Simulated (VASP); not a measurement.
# B2W (P6/mmm) in VASP: a series of runs

Runs on B2W. Level: PBEsol. Tasks: relaxation of shape and atoms at fixed volume.

All numbers are computed with VASP 6.6.1; they aren't measurements. Logs are shortened: lines on timing, memory, paths and dates and some standing lists are left out, and cuts for length are marked.

## (1) The cell of the first run

Symmetry: P6/mmm, No. 191, hexagonal system. Conventional cell: a = 3.040 Å, b = 3.040 Å, c = 3.350 Å, α = 90.00°, β = 90.00°, γ = 120.00°. Within 2.3 Å of B (site symmetry -6m2) lie 3 B at 1.75 Å. W (site symmetry 6/mmm) has 12 B at 2.43 Å and 6 W at 3.04 Å within 3.2 Å.

## (2) Relaxation of shape and atoms at fixed volume, PBEsol (volume scaled by 1.03)

The input, INCAR:

```
SYSTEM = B2W
  PREC = Accurate
  ENCUT = 600
  EDIFF = 1E-6
  ISMEAR = 0
  SIGMA = 0.1
  LREAL = .FALSE.
  LASPH = .TRUE.
  NELM = 100
  ALGO = Normal
  ISIF = 4
  LWAVE = .FALSE.
  LCHARG = .FALSE.
  GGA = PS
  IBRION = 2
  NSW = 50
  EDIFFG = -0.01
```

The input, KPOINTS:

```
regular mesh
0
G
  18 18 12
  0 0 0
```

The input, POSCAR:

```
B2W
1.0
    3.0396623793      0.0000000000      0.0000000000
   -1.5198311896      2.6324248394      0.0000000000
    0.0000000000      0.0000000000      3.3498693140
B W
2 1
Direct
    0.3333333333      0.6666666667      0.5000000000
    0.6666666667      0.3333333333      0.5000000000
    0.0000000000      0.0000000000      0.0000000000
```

Potentials or basis: VASP PAW PBE potentials, release 64 (B, W_sv).

On the command line:

```
cat potpaw_PBE.64/B/POTCAR potpaw_PBE.64/W_sv/POTCAR > POTCAR
mpirun -np 1 vasp_std > vasp.out
```

OUTCAR:

```text
SYSTEM = B2W
   PREC = Accurate
   ENCUT = 600
   EDIFF = 1E-6
   ISMEAR = 0
   LREAL = .FALSE.
   LASPH = .TRUE.
   NELM = 100
   ISIF = 4
   GGA = PS
   IBRION = 2
   NSW = 50
   EDIFFG = -0.01

 ion  position               nearest neighbor table
   1  0.333  0.667  0.500-   2 1.75   2 1.75   2 1.75   3 2.43   3 2.43   3 2.43   3 2.43   3 2.43
                             3 2.43
   2  0.667  0.333  0.500-   1 1.75   1 1.75   1 1.75   3 2.43   3 2.43   3 2.43   3 2.43   3 2.43
                             3 2.43
   3  0.000  0.000  0.000-   1 2.43   2 2.43   1 2.43   2 2.43   1 2.43   1 2.43   2 2.43   2 2.43
                             2 2.43   2 2.43   1 2.43   1 2.43

  LATTYP: Found a hexagonal cell.
 ALAT       =     3.0396623793
 C/A-ratio  =     1.1020530888

  Lattice vectors:

 A1 = (   3.0396623793,   0.0000000000,   0.0000000000)
 A2 = (  -1.5198311896,   2.6324248394,   0.0000000000)
 A3 = (   0.0000000000,   0.0000000000,   3.3498693140)

Analysis of symmetry for initial positions (statically):
=====================================================================
 Subroutine PRICEL returns:
 Original cell was already a primitive cell.

 Routine SETGRP: Setting up the symmetry group for a
 hexagonal supercell.

 Subroutine GETGRP returns: Found 24 space group operations
 (whereof 24 operations were pure point group operations)
 out of a pool of 24 trial point group operations.

The static configuration has the point symmetry D_6h.

Analysis of symmetry for dynamics (positions and initial velocities):
=====================================================================
 Subroutine PRICEL returns:
 Original cell was already a primitive cell.

 Routine SETGRP: Setting up the symmetry group for a
 hexagonal supercell.

 Subroutine GETGRP returns: Found 24 space group operations
 (whereof 24 operations were pure point group operations)
 out of a pool of 24 trial point group operations.

The dynamic configuration has the point symmetry D_6h.

 Subroutine INISYM returns: Found 24 space group operations
 (whereof 24 operations are pure point group operations),
 and found     1 'primitive' translations

----------------------------------------------------------------------------------------

                                     Primitive cell

  volume of cell :      26.8046

  direct lattice vectors                    reciprocal lattice vectors
     3.039662379  0.000000000  0.000000000     0.328983905  0.189938946  0.000000000
    -1.519831190  2.632424839  0.000000000     0.000000000  0.379877892  0.000000000
     0.000000000  0.000000000  3.349869314     0.000000000  0.000000000  0.298519108

  length of vectors
     3.039662379  3.039662379  3.349869314     0.379877892  0.379877892  0.298519108

  position of ions in fractional coordinates (direct lattice)
     0.333333333  0.666666667  0.500000000
     0.666666667  0.333333333  0.500000000
     0.000000000  0.000000000  0.000000000

  ion indices of the primitive-cell ions
   primitive index   ion index
                 1           1
                 2           2
                 3           3

----------------------------------------------------------------------------------------

 KPOINTS: regular mesh

Automatic generation of k-mesh.
 Grid dimensions read from file:
 generate k-points for:   18   18   12

 Generating k-lattice:

  Cartesian coordinates                     Fractional coordinates (reciprocal lattice)
     0.018276884  0.010552164  0.000000000     0.055555556 -0.000000000  0.000000000
     0.000000000  0.021104327  0.000000000     0.000000000  0.055555556  0.000000000
     0.000000000  0.000000000  0.024876592     0.000000000  0.000000000  0.083333333

  Length of vectors
     0.021104327  0.021104327  0.024876592

  Shift w.r.t. Gamma in fractional coordinates (k-lattice)
     0.000000000  0.000000000  0.000000000

 Subroutine IBZKPT returns following result:
 ===========================================

 Found    259 irreducible k-points:

 Following reciprocal coordinates:
            Coordinates               Weight
  0.000000  0.000000  0.000000      1.000000
  0.055556 -0.000000  0.000000      6.000000
  0.111111 -0.000000  0.000000      6.000000
  0.166667  0.000000  0.000000      6.000000
  0.222222 -0.000000  0.000000      6.000000
  0.277778  0.000000  0.000000      6.000000
[... 16 lines left out ...]
  0.333333  0.111111  0.000000     12.000000
  0.388889  0.111111  0.000000     12.000000
 [... further k-points ...]
   k-points           NKPTS =    259   k-points in BZ     NKDIM =    259   number of bands    NBANDS=     14
   number of dos      NEDOS =    301   number of ions     NIONS =      3
   total plane-waves  NPLWV =  16128
   dimension x,y,z NGX =    24 NGY =   24 NGZ =   28
   dimension x,y,z NGXF=    48 NGYF=   48 NGZF=   56
   ions per type =               2   1
   NGX,Y,Z   is equivalent  to a cutoff of  13.13, 13.13, 13.90 a.u.
   NGXF,Y,Z  is equivalent  to a cutoff of  26.25, 26.25, 27.79 a.u.
 SYSTEM =  B2W
   PREC   = accura    normal or accurate (medium, high low for compatibility)
   ISTART =      0    job   : 0-new  1-cont  2-samecut
   ICHARG =      2    charge: 1-file 2-atom 10-const
   ISPIN  =      1    spin polarized calculation?
   LNONCOLLINEAR =      F non collinear calculations
   LSORBIT =      F    spin-orbit coupling
   LASPH  =      T    aspherical Exc in radial PAW
   ENCUT  =  600.0 eV  44.10 Ry    6.64 a.u.   6.07  6.07  6.69*2*pi/ulx,y,z
   NELM   =    100;   NELMIN=  2; NELMDL= -5     # of ELM steps
   EDIFF  = 0.1E-05   stopping-criterion for ELM
   LREAL  =      F    real-space projection
   EDIFFG = -.1E-01   stopping-criterion for IOM
   NSW    =     50    number of steps for IOM
   IBRION =      2    ionic relax: 0-MD 1-quasi-New 2-CG
   NFREE  =      1    steps in history (QN), initial steepest desc. (CG)
   ISIF   =      4    stress and relaxation
   ISYM   =      2    0-nonsym 1-usesym 2-fastsym
   POTIM  = 0.5000    time-step for ionic-motion
   TEBEG  =    0.0;   TEEND  =   0.0 temperature during run
   PSTRESS=    0.0 pullay stress
   NELECT =      20.0000    total number of electrons
   NUPDOWN=      -1.0000    fix difference up-down
   EMIN   =  10.00;   EMAX   =-10.00  energy-range for DOS
   EFERMI =   0.00;   METHOD = LEGACY
   ISMEAR =     0;   SIGMA  =   0.10  broadening in eV -4-tet -1-fermi 0-gaus
   EFERMI_NEDOS =   21; number of points for ismear=-14 and -15
   IALGO  =     38    algorithm
   IMIX   =      4    mixing-type and parameters
     AMIX     =   0.40;   BMIX     =  1.00
     AMIX_MAG =   1.60;   BMIX_MAG =  1.00
  volume/ion in A,a.u.               =       8.93        60.30
  Fermi-wavevector in a.u.,A,eV,Ry     =   1.484847  2.805954 29.997734  2.204771
  Thomas-Fermi vector in A             =   2.598333
   LORBIT       =      0    0 simple, 1 ext, 2 COOP (PROOUT), +10 PAW based schemes
   GGA     = PS    functional components
   LHFCALC =     F    Hartree Fock is set to
   AEXX    =    0.0000 exact exchange contribution
   IVDW    =     0    specifies the selected vdW correction
   LEPSILON=     F    determine dielectric tensor
   LRPA    =     F    only Hartree local field effects (RPA)
 conjugate gradient relaxation of ions
 non-spin polarized calculation
 Gauss-broadening in eV      SIGMA  =   0.10
  energy-cutoff  :      600.00
  volume of cell :       26.80
 maximum number of plane-waves:       921
   NGX = 13   NGY = 13   NGZ = 13

--------------------------------------- Ionic step        1  -------------------------------------------

 number of electron      20.0000000 magnetization

 Free energy of the ion-electron system (eV)
  ---------------------------------------------------
  ext. energy  EPLUGINS =         0.00000000
  ---------------------------------------------------
  free energy    TOTEN  =       -28.25226796 eV

  energy without entropy =      -28.24517390  energy(sigma->0) =      -28.24872093

------------------------ aborting loop because EDIFF is reached ----------------------------------------

  FORCE on cell =-STRESS in cart. coord.  units (eV):
  Direction    XX          YY          ZZ          XY          YZ          ZX
  --------------------------------------------------------------------------------------
  -------------------------------------------------------------------------------------
  Total       -1.5105869     -1.5105869     -1.3566750     -0.0000000      0.0000000      0.0000000
  in kB      -90.2915477    -90.2915477    -81.0918488     -0.0000000      0.0000000      0.0000000
  external PRESSURE =     -87.2249814 kB  Pullay stress =       0.0000000 kB
[... 59 lines left out ...]
  energy  without entropy=      -28.2453318263  energy(sigma->0) =      -28.24889549

--------------------------------------- Ionic step        3  -------------------------------------------

 number of electron      19.9999999 magnetization

 Free energy of the ion-electron system (eV)
  ---------------------------------------------------
  ext. energy  EPLUGINS =         0.00000000
  ---------------------------------------------------
  free energy    TOTEN  =       -28.25251445 eV

  energy without entropy =      -28.24533443  energy(sigma->0) =      -28.24892444

 E-fermi :  11.7498     XC(G=0): -13.5630

 val. band max:       11.7460314970   @ k =   0.2222  -0.0000   0.0000
 cond. band min:      11.7607811508   @ k =   0.3333   0.1111   0.3333
 fundamental gap:      0.0147496538
 Fermi energy:        11.7497845817

 k-point     1 :       0.0000    0.0000    0.0000
  band No.  band energies     occupation
      1     -63.2620      2.00000
      2     -27.5868      2.00000
      3     -27.2606      2.00000
      4     -27.2606      2.00000
      5      -3.9195      2.00000
      6       6.1841      2.00000
      7       6.9549      2.00000
      8       6.9549      2.00000
      9       7.4590      2.00000
     10      12.2075      0.00000
     11      12.2075      0.00000
     12      14.1261      0.00000
     13      14.1261      0.00000
     14      15.9133      0.00000
[... 375 lines left out ...]
 k-point    24 :       0.3889    0.1111    0.0000
  band No.  band energies     occupation
      1     -63.2294      2.00000
      2     -27.7563      2.00000
      3     -27.5014      2.00000
      4     -27.4223      2.00000
      5      -0.1419      2.00000
      6       1.7411      2.00000
      7       5.2730      2.00000
      8       5.6629      2.00000
      9       8.1015      2.00000
     10       9.8678      2.00000
     11      12.6331      0.00000
     12      14.3080      0.00000
     13      14.6827      0.00000
     14      17.4916      0.00000

 [... further k-points ...]

------------------------ aborting loop because EDIFF is reached ----------------------------------------

  FORCE on cell =-STRESS in cart. coord.  units (eV):
  Direction    XX          YY          ZZ          XY          YZ          ZX
  --------------------------------------------------------------------------------------
  -------------------------------------------------------------------------------------
  Total       -1.4452338     -1.4452338     -1.4530059     -0.0000000      0.0000000      0.0000000
  in kB      -86.3852334    -86.3852334    -86.8497868     -0.0000000      0.0000000      0.0000000
  external PRESSURE =     -86.5400845 kB  Pullay stress =       0.0000000 kB
[... 18 lines left out ...]
  FREE ENERGIE OF THE ION-ELECTRON SYSTEM (eV)
  ---------------------------------------------------
  free  energy   TOTEN  =       -28.2525144450 eV

  energy  without entropy=      -28.2453344308  energy(sigma->0) =      -28.24892444

 reached required accuracy - stopping structural energy minimisation
```

Wall time 1.8 min (1 thread of Intel Xeon 6975P-C, shared host); peak memory 0.25 GiB.

Results:

| Item | Value |
| --- | --- |
| Free energy | -28.2525 eV |
| Energy gained by relaxing | 0.1 meV/atom |
| Ionic steps | 3 |
| Pressure after relaxing | -8.7 GPa |
| Band gap on the k mesh | zero (band 10 reaches 12.98 eV, above the bottom of band 11 at 9.64 eV) |

Step by step:
| step | energy change (eV) | largest force (eV/Å) | pressure (GPa) | volume (Å³) |
| --- | --- | --- | --- | --- |
| 1 | 0.0000 | 0.0000 | -8.72 | 26.80 |
| 2 | -0.0002 | 0.0000 | -8.71 | 26.80 |
| 3 | -0.0002 | 0.0000 | -8.65 | 26.80 |

Final structure:
```
B W
1.0
     3.03453    0.00000    0.00000
    -1.51726    2.62798    0.00000
     0.00000    0.00000    3.36121
B W
2 1
Direct
  0.33333 0.66667 0.50000
  0.66667 0.33333 0.50000
  0.00000 0.00000 0.00000
```

Caveat: the cell differs from its parent crystal (volume scaled by 1.03); the PAW data sets were made with another functional, which shifts forces and pressure a little; spin-orbit coupling is left out, which moves the levels of the heavy elements.

## (3) Relaxation of shape and atoms at fixed volume, PBEsol (volume scaled by 1.06)

The input, INCAR:

```
PREC = Accurate
ENCUT = 600
EDIFF = 1E-6
ISMEAR = 0
SIGMA = 0.1
LREAL = F
LASPH = T
NELM = 80
ALGO = Normal
ISIF = 4
LWAVE = F
LCHARG = F
GGA = PS
IBRION = 2
NSW = 50
EDIFFG = -0.01
```

The input, KPOINTS:

```
Automatic mesh
0
Gamma
  18 18 12
```

The input, POSCAR:

```
B2W
1.0
    3.0638471897      0.0000000000      0.0000000000
   -1.5319235948      2.6533694996      0.0000000000
    0.0000000000      0.0000000000      3.3932276726
B W
2 1
Direct
    0.3333333333      0.6666666667      0.5000000000
    0.6666666667      0.3333333333      0.5000000000
    0.0000000000      0.0000000000      0.0000000000
```

Potentials or basis: VASP PAW PBE potentials, release 64 (B, W_sv).

On the command line:

```
cat potpaw_PBE.64/B/POTCAR potpaw_PBE.64/W_sv/POTCAR > POTCAR
mpirun -np 1 vasp_std > vasp.out
```

It used 93 s of CPU time on 1 thread of Intel Xeon 6975P-C, with other jobs on the host.

It converged, with:

- Free energy: -28.1904 eV
- Energy gained by relaxing: 0.1 meV/atom
- Ionic steps: 3
- Pressure after relaxing: -16.8 GPa
- Band gap on the k mesh: zero (band 10 reaches 12.52 eV, above the bottom of band 11 at 9.33 eV)

Step by step:
| step | energy change (eV) | largest force (eV/Å) | pressure (GPa) | volume (Å³) |
| --- | --- | --- | --- | --- |
| 1 | 0.0000 | 0.0000 | -16.90 | 27.59 |
| 2 | -0.0002 | 0.0000 | -16.87 | 27.59 |
| 3 | -0.0003 | 0.0000 | -16.80 | 27.59 |

Final structure:
```
B W
1.0
     3.05807    0.00000    0.00000
    -1.52904    2.64837    0.00000
     0.00000    0.00000    3.40606
B W
2 1
Cartesian
  0.0000 1.7656 1.7030
  1.5290 0.8828 1.7030
  0.0000 0.0000 3.4061
```

Levels at points of the mesh, in eV from the Fermi level:
```
           k point  band 8  band 9  band 10  band 11  band 12  band 13
(0.00, 0.00, 0.00)   -4.59   -4.24     0.45     0.45     2.27     2.27
(0.50, 0.00, 0.00)   -5.17   -4.58    -0.55     1.20     2.06     2.65
(0.00, 0.00, 0.50)   -2.12   -2.01    -2.01    -2.01    -2.01    -0.81
(0.50, 0.00, 0.50)   -6.53   -4.43     0.76     2.34     3.39     4.07
```

Caveat: the cell differs from its parent crystal (volume scaled by 1.06); the PAW data sets were made with another functional, which shifts forces and pressure a little; spin-orbit coupling is left out, which moves the levels of the heavy elements.
